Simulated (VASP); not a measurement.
## TiPd under changes of volume

One of the cells (15.779 Å³/atom); the others are scaled copies at fixed shape and fractional positions:

```
Pd Ti
1.0
     3.16011    0.00000    0.00000
     0.00000    3.16011    0.00000
     0.00000    0.00000    3.16011
Pd Ti
1 1
Direct
  0.00000 0.00000 0.00000
  0.50000 0.50000 0.50000
```

```yaml
Program: VASP 6.6.1
Functional: r2SCAN
Potentials_or_basis: VASP PAW PBE potentials, release 64 (Pd, Ti_sv)
Cutoff: 520 eV
k_mesh: 8 × 8 × 8
Occupations: fermi-dirac, width 0.05 eV
Spin: no spin polarisation
```

```csv
volume (Å³/atom),energy over the lowest point (meV/atom),pressure (GPa)
15.148,14.34,7.4
15.463,?,?
15.779,0.00,-0.1
16.094,3.04,-3.2
16.410,11.94,-6.0
```

**Question.** What does the run at 15.463 Å³/atom give?

**Answer.** Energy over the lowest point 3.51 meV/atom; pressure 3.5 GPa.

Worked out: A Birch-Murnaghan fit of order 2 (a polynomial in V^(-2/3)) to the other rows has its minimum at 15.79 Å³/atom with B0 = V·E''(V) = 166 GPa. It gives 3.57 meV/atom at 15.463 Å³/atom, against the run's 3.51, and -dE/dV = 3.6 GPa, against 3.5.

Energies are extrapolated to zero smearing.

Caveats: the PAW data sets were made with another functional, which shifts forces and pressure a little.

Cost: 5 timed runs behind this (r2SCAN equation of state; inputs of 2 atoms) took 41 to 48 s of wall time each (median 44 s), on one MPI rank of Intel Xeon Platinum 8259CL (Skylake/Cascade Lake). Launch command: `mpirun -np 1 vasp_std > vasp.out`. The hosts were shared with other jobs, which can slow a run.
